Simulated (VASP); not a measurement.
# InAg3 (Pm-3m) in VASP: a series of runs

Runs on InAg3. Level: r2SCAN. Tasks: single point.

Everything below comes from runs of VASP 6.6.1. Logs are shortened: lines on timing, memory, paths and dates and some standing lists are left out, and cuts for length are marked.

## 1. The cell of the first run

It takes space group Pm-3m (No. 221, cubic). Conventional cell: a = 4.228 Å, b = 4.228 Å, c = 4.228 Å, α = 90.00°, β = 90.00°, γ = 90.00°. Within 3.9 Å of In (site symmetry m-3m) lie 12 Ag at 2.99 Å. Ag (site symmetry 4/mmm) has 4 In at 2.99 Å and 8 Ag at 2.99 Å within 3.9 Å.

## 2. Single point, r2SCAN (18.89 Å³/atom)

POSCAR

```
InAg3
1.0
    4.2275290173      0.0000000000      0.0000000000
    0.0000000000      4.2275290173      0.0000000000
    0.0000000000      0.0000000000      4.2275290173
In Ag
1 3
Direct
    0.0000000000      0.0000000000      0.0000000000
    0.0000000000      0.5000000000      0.5000000000
    0.5000000000      0.0000000000      0.5000000000
    0.5000000000      0.5000000000      0.0000000000
```

INCAR.step1

```
ALGO = Normal
EDIFF = 1E-4
ENCUT = 520
GGA = PE
ISMEAR = 0
LASPH = T
LCHARG = F
LREAL = F
LWAVE = T
NBANDS = 31
NELM = 80
PREC = Accurate
SIGMA = 0.1
```

INCAR.step2

```
ALGO = Normal
EDIFF = 1E-6
ENCUT = 520
ISIF = 2
ISMEAR = 0
ISTART = 1
LASPH = T
LCHARG = T
LELF = T
LMIXTAU = T
LREAL = F
LVHAR = T
LWAVE = F
METAGGA = R2SCAN
NBANDS = 31
NELM = 80
PREC = Accurate
SIGMA = 0.1
```

KPOINTS

```
k-points
0
Gamma
  10 10 10
```

Potentials or basis: VASP PAW PBE potentials, release 64 (In_d, Ag).

Command:

```console
cat potpaw_PBE.64/In_d/POTCAR potpaw_PBE.64/Ag/POTCAR > POTCAR
cp INCAR.step1 INCAR
mpirun -np 1 vasp_std > vasp.out
cp INCAR.step2 INCAR
mpirun -np 1 vasp_std > vasp.out
```

OUTCAR:

```text
EDIFF = 1E-6
   ENCUT = 520
   ISIF = 2
   ISMEAR = 0
   ISTART = 1
   LASPH = T
   LREAL = F
   METAGGA = R2SCAN
   NELM = 80
   PREC = Accurate

 ion  position               nearest neighbor table
   1  0.000  0.000  0.000-   2 2.99   3 2.99   4 2.99   2 2.99   3 2.99   2 2.99   4 2.99   2 2.99
                             3 2.99   4 2.99   3 2.99   4 2.99
   2  0.000  0.500  0.500-   1 2.99   3 2.99   4 2.99   1 2.99   4 2.99   1 2.99   3 2.99   1 2.99
                             3 2.99   4 2.99   4 2.99   3 2.99
   3  0.500  0.000  0.500-   1 2.99   2 2.99   4 2.99   1 2.99   4 2.99   2 2.99   4 2.99   4 2.99
                             1 2.99   2 2.99   1 2.99   2 2.99
   4  0.500  0.500  0.000-   1 2.99   2 2.99   3 2.99   2 2.99   3 2.99   1 2.99   3 2.99   3 2.99
                             1 2.99   2 2.99   2 2.99   1 2.99

  LATTYP: Found a simple cubic cell.
 ALAT       =     4.2275290173

  Lattice vectors:

 A1 = (   4.2275290173,   0.0000000000,   0.0000000000)
 A2 = (   0.0000000000,   4.2275290173,   0.0000000000)
 A3 = (   0.0000000000,   0.0000000000,   4.2275290173)

Analysis of symmetry for initial positions (statically):
=====================================================================
 Subroutine PRICEL returns:
 Original cell was already a primitive cell.

 Routine SETGRP: Setting up the symmetry group for a
 simple cubic supercell.

 Subroutine GETGRP returns: Found 48 space group operations
 (whereof 48 operations were pure point group operations)
 out of a pool of 48 trial point group operations.

The static configuration has the point symmetry O_h .

Analysis of symmetry for dynamics (positions and initial velocities):
=====================================================================
 Subroutine PRICEL returns:
 Original cell was already a primitive cell.

 Routine SETGRP: Setting up the symmetry group for a
 simple cubic supercell.

 Subroutine GETGRP returns: Found 48 space group operations
 (whereof 48 operations were pure point group operations)
 out of a pool of 48 trial point group operations.

The dynamic configuration has the point symmetry O_h .

 Subroutine INISYM returns: Found 48 space group operations
 (whereof 48 operations are pure point group operations),
 and found     1 'primitive' translations

----------------------------------------------------------------------------------------

                                     Primitive cell

  volume of cell :      75.5544

  direct lattice vectors                    reciprocal lattice vectors
     4.227529017  0.000000000  0.000000000     0.236544799  0.000000000  0.000000000
     0.000000000  4.227529017  0.000000000     0.000000000  0.236544799  0.000000000
     0.000000000  0.000000000  4.227529017     0.000000000  0.000000000  0.236544799

  length of vectors
     4.227529017  4.227529017  4.227529017     0.236544799  0.236544799  0.236544799

  position of ions in fractional coordinates (direct lattice)
     0.000000000  0.000000000  0.000000000
     0.000000000  0.500000000  0.500000000
     0.500000000  0.000000000  0.500000000
     0.500000000  0.500000000  0.000000000

  ion indices of the primitive-cell ions
   primitive index   ion index
                 1           1
                 2           2
                 3           3
                 4           4

----------------------------------------------------------------------------------------

 KPOINTS: k-points

Automatic generation of k-mesh.
 Grid dimensions read from file:
 generate k-points for:   10   10   10

 Generating k-lattice:

  Cartesian coordinates                     Fractional coordinates (reciprocal lattice)
     0.023654480  0.000000000  0.000000000     0.100000000  0.000000000  0.000000000
     0.000000000  0.023654480  0.000000000     0.000000000  0.100000000  0.000000000
     0.000000000  0.000000000  0.023654480     0.000000000  0.000000000  0.100000000

  Length of vectors
     0.023654480  0.023654480  0.023654480

  Shift w.r.t. Gamma in fractional coordinates (k-lattice)
     0.000000000  0.000000000  0.000000000

 Subroutine IBZKPT returns following result:
 ===========================================

 Found     56 irreducible k-points:

 Following reciprocal coordinates:
            Coordinates               Weight
  0.000000  0.000000  0.000000      1.000000
  0.100000  0.000000  0.000000      6.000000
  0.200000  0.000000  0.000000      6.000000
  0.300000  0.000000  0.000000      6.000000
  0.400000  0.000000  0.000000      6.000000
  0.500000  0.000000  0.000000      3.000000
[... 16 lines left out ...]
  0.200000  0.100000  0.100000     24.000000
  0.300000  0.100000  0.100000     24.000000
 [... further k-points ...]
   k-points           NKPTS =     56   k-points in BZ     NKDIM =     56   number of bands    NBANDS=     31
   number of dos      NEDOS =    301   number of ions     NIONS =      4
   total plane-waves  NPLWV =  32768
   dimension x,y,z NGX =    32 NGY =   32 NGZ =   32
   dimension x,y,z NGXF=    64 NGYF=   64 NGZF=   64
   ions per type =               1   3
   NGX,Y,Z   is equivalent  to a cutoff of  12.58, 12.58, 12.58 a.u.
   NGXF,Y,Z  is equivalent  to a cutoff of  25.17, 25.17, 25.17 a.u.
 SYSTEM =  unknown system
   PREC   = accura    normal or accurate (medium, high low for compatibility)
   ISTART =      1    job   : 0-new  1-cont  2-samecut
   ICHARG =      0    charge: 1-file 2-atom 10-const
   ISPIN  =      1    spin polarized calculation?
   LNONCOLLINEAR =      F non collinear calculations
   LSORBIT =      F    spin-orbit coupling
   LASPH  =      T    aspherical Exc in radial PAW
   ENCUT  =  520.0 eV  38.22 Ry    6.18 a.u.   7.86  7.86  7.86*2*pi/ulx,y,z
   NELM   =     80;   NELMIN=  2; NELMDL=  0     # of ELM steps
   EDIFF  = 0.1E-05   stopping-criterion for ELM
   LREAL  =      F    real-space projection
   EDIFFG = 0.1E-04   stopping-criterion for IOM
   NSW    =      0    number of steps for IOM
   IBRION =     -1    ionic relax: 0-MD 1-quasi-New 2-CG
   NFREE  =      0    steps in history (QN), initial steepest desc. (CG)
   ISIF   =      2    stress and relaxation
   ISYM   =      2    0-nonsym 1-usesym 2-fastsym
   POTIM  = 0.5000    time-step for ionic-motion
   TEBEG  =    0.0;   TEEND  =   0.0 temperature during run
   PSTRESS=    0.0 pullay stress
   NELECT =      46.0000    total number of electrons
   NUPDOWN=      -1.0000    fix difference up-down
   EMIN   =  10.00;   EMAX   =-10.00  energy-range for DOS
   EFERMI =   0.00;   METHOD = LEGACY
   ISMEAR =     0;   SIGMA  =   0.10  broadening in eV -4-tet -1-fermi 0-gaus
   EFERMI_NEDOS =   21; number of points for ismear=-14 and -15
   IALGO  =     38    algorithm
   IMIX   =      4    mixing-type and parameters
     AMIX     =   0.40;   BMIX     =  1.00
     AMIX_MAG =   1.60;   BMIX_MAG =  1.00
  volume/ion in A,a.u.               =      18.89       127.47
  Fermi-wavevector in a.u.,A,eV,Ry     =   1.387525  2.622042 26.194288  1.925226
  Thomas-Fermi vector in A             =   2.511738
   LORBIT       =      0    0 simple, 1 ext, 2 COOP (PROOUT), +10 PAW based schemes
   METAGGA = R2SCAN    functional components
   LHFCALC =     F    Hartree Fock is set to
   AEXX    =    0.0000 exact exchange contribution
   IVDW    =     0    specifies the selected vdW correction
   LEPSILON=     F    determine dielectric tensor
   LRPA    =     F    only Hartree local field effects (RPA)
 non-spin polarized calculation
 Gauss-broadening in eV      SIGMA  =   0.10
  energy-cutoff  :      520.00
  volume of cell :       75.55
 maximum number of plane-waves:      2052
 NGX is ok and might be reduce to    32
   NGX = 15   NGY = 15   NGZ = 15

 number of electron      46.0000028 magnetization

 Free energy of the ion-electron system (eV)
  ---------------------------------------------------
  ext. energy  EPLUGINS =         0.00000000
  ---------------------------------------------------
  free energy    TOTEN  =       -86.80561896 eV

  energy without entropy =      -86.80046305  energy(sigma->0) =      -86.80304100

 E-fermi :   8.5356     XC(G=0): -12.5297

 val. band max:        8.4637535416   @ k =   0.2000   0.1000   0.0000
 cond. band min:       8.5379473602   @ k =   0.2000   0.1000   0.1000
 fundamental gap:      0.0741938186
 Fermi energy:         8.5355683147

 k-point     1 :       0.0000    0.0000    0.0000
  band No.  band energies     occupation
      1      -6.8213      2.00000
      2      -6.8213      2.00000
      3      -6.7949      2.00000
      4      -6.7949      2.00000
      5      -6.7949      2.00000
      6      -0.7981      2.00000
[... 23 lines left out ...]
     30      16.8538      0.00000
     31      18.0937      0.00000

 k-point     2 :       0.1000    0.0000    0.0000
  band No.  band energies     occupation
      1      -6.8195      2.00000
      2      -6.8149      2.00000
      3      -6.7943      2.00000
      4      -6.7935      2.00000
      5      -6.7935      2.00000
      6      -0.7042      2.00000
[... 23 lines left out ...]
     30      16.6933      0.00000
     31      17.6477      0.00000

 k-point     3 :       0.2000    0.0000    0.0000
  band No.  band energies     occupation
      1      -6.8146      2.00000
      2      -6.7979      2.00000
      3      -6.7929      2.00000
      4      -6.7900      2.00000
      5      -6.7900      2.00000
      6      -0.4273      2.00000
[... 23 lines left out ...]
     30      16.1673      0.00000
     31      16.7169      0.00000

 k-point     4 :       0.3000    0.0000    0.0000
  band No.  band energies     occupation
      1      -6.8087      2.00000
      2      -6.7912      2.00000
      3      -6.7857      2.00000
      4      -6.7857      2.00000
      5      -6.7770      2.00000
      6       0.0130      2.00000
[... 635 lines left out ...]
     30      16.2150      0.00000
     31      17.7511      0.00000

 k-point    23 :       0.2000    0.1000    0.1000
  band No.  band energies     occupation
      1      -6.8065      2.00000
      2      -6.7958      2.00000
      3      -6.7898      2.00000
      4      -6.7889      2.00000
      5      -6.7878      2.00000
      6      -0.2508      2.00000
[... 23 lines left out ...]
     30      16.5541      0.00000
     31      17.6698      0.00000

 k-point    24 :       0.3000    0.1000    0.1000
  band No.  band energies     occupation
      1      -6.8017      2.00000
      2      -6.7905      2.00000
      3      -6.7872      2.00000
      4      -6.7860      2.00000
      5      -6.7713      2.00000
      6       0.1729      2.00000
[... 23 lines left out ...]
     30      17.1870      0.00000
     31      17.2367      0.00000

 [... further k-points ...]
[... 5 lines left out ...]
  --------------------------------------------------------------------------------------
  -------------------------------------------------------------------------------------
  Total       -1.1188524     -1.1188524     -1.1188524     -0.0000000     -0.0000000      0.0000000
  in kB      -23.7259494    -23.7259494    -23.7259494     -0.0000000     -0.0000000      0.0000000
  external PRESSURE =     -23.7259494 kB  Pullay stress =       0.0000000 kB

 VOLUME and BASIS-vectors are now :
 -----------------------------------------------------------------------------
  energy-cutoff  :      520.00
  volume of cell :       75.55
      direct lattice vectors                 reciprocal lattice vectors
     4.227529017  0.000000000  0.000000000     0.236544799  0.000000000  0.000000000
     0.000000000  4.227529017  0.000000000     0.000000000  0.236544799  0.000000000
     0.000000000  0.000000000  4.227529017     0.000000000  0.000000000  0.236544799

 POSITION                                       TOTAL-FORCE (eV/Angst)
 -----------------------------------------------------------------------------------
      0.00000      0.00000      0.00000         0.000000      0.000000      0.000000
      0.00000      2.11376      2.11376         0.000000      0.000000      0.000000
      2.11376      0.00000      2.11376         0.000000      0.000000      0.000000
      2.11376      2.11376      0.00000         0.000000      0.000000      0.000000
 -----------------------------------------------------------------------------------
    total drift:                                0.000000     -0.000000     -0.000000

  FREE ENERGIE OF THE ION-ELECTRON SYSTEM (eV)
  ---------------------------------------------------
  free  energy   TOTEN  =       -86.8056189609 eV

  energy  without entropy=      -86.8004630486  energy(sigma->0) =      -86.80304100
```

It took 1.9 min on 1 thread of Intel Xeon 6975P-C (Granite Rapids), shared host; peak memory 0.26 GiB.

Results:

- Free energy: -86.8056 eV
- Pressure: -2.4 GPa
- Band gap on the k mesh: zero (bands 23 and 24 overlap by 5.11 eV)

Caveat: the PAW data sets were made with another functional, which shifts forces and pressure a little; spin-orbit coupling is left out, which moves the levels of the heavy elements.

## 3. Single point, r2SCAN (19.44 Å³/atom)

This run uses another cell than the first one, of 19.44 Å³/atom.

POSCAR

```
InAg3
1.0
    4.2681808286      0.0000000000      0.0000000000
    0.0000000000      4.2681808286      0.0000000000
    0.0000000000      0.0000000000      4.2681808286
In Ag
1 3
Direct
    0.0000000000      0.0000000000      0.0000000000
    0.0000000000      0.5000000000      0.5000000000
    0.5000000000      0.0000000000      0.5000000000
    0.5000000000      0.5000000000      0.0000000000
```

INCAR.step1

```
  ALGO = Normal
  EDIFF = 1E-4
  ENCUT = 520
  GGA = PE
  ISMEAR = 0
  LASPH = True
  LCHARG = False
  LREAL = False
  LWAVE = True
  NBANDS = 31
  NELM = 80
  PREC = Accurate
  SIGMA = 0.1
```

INCAR.step2

```
  ALGO = Normal
  EDIFF = 1E-6
  ENCUT = 520
  ISIF = 2
  ISMEAR = 0
  ISTART = 1
  LASPH = True
  LCHARG = False
  LMIXTAU = True
  LREAL = False
  LWAVE = False
  METAGGA = R2SCAN
  NBANDS = 31
  NELM = 80
  PREC = Accurate
  SIGMA = 0.1
```

KPOINTS is that of step 2.

Potentials or basis: VASP PAW PBE potentials, release 64 (In_d, Ag).

Command:

```console
cat potpaw_PBE.64/In_d/POTCAR potpaw_PBE.64/Ag/POTCAR > POTCAR
cp INCAR.step1 INCAR
mpirun -np 1 vasp_std > vasp.out
cp INCAR.step2 INCAR
mpirun -np 1 vasp_std > vasp.out
```

Wall time 1.9 min (1 thread of Intel Xeon 6975P-C (Granite Rapids), shared host); peak memory 0.26 GiB.

Results (log left out):

```yaml
Free_energy: -86.7598 eV
Pressure: -4.4 GPa
Band_gap_on_the_k_mesh: zero (bands 23 and 24 overlap by 5.01 eV)
```

Levels at points of the mesh, in eV from the Fermi level:
```tsv
k point	band 19	band 20	band 21	band 22	band 23	band 24	band 25	band 26	band 27	band 28
(0.00, 0.00, 0.00)	-3.56	-3.56	-3.56	-0.10	-0.10	-0.10	2.69	4.50	4.50	8.20
(0.50, 0.00, 0.00)	-4.44	-4.42	-4.09	-3.56	3.11	3.11	3.26	4.33	4.33	5.64
(0.50, 0.50, 0.00)	-4.46	-4.35	-3.29	-2.40	-1.87	-1.87	5.27	5.57	6.87	6.87
(0.50, 0.50, 0.50)	-3.75	-3.75	-2.11	-2.11	-2.11	-0.79	-0.48	1.73	1.73	1.73
```

Caveat: the cell stands under tension; the PAW data sets were made with another functional, which shifts forces and pressure a little; spin-orbit coupling is left out, which moves the levels of the heavy elements.
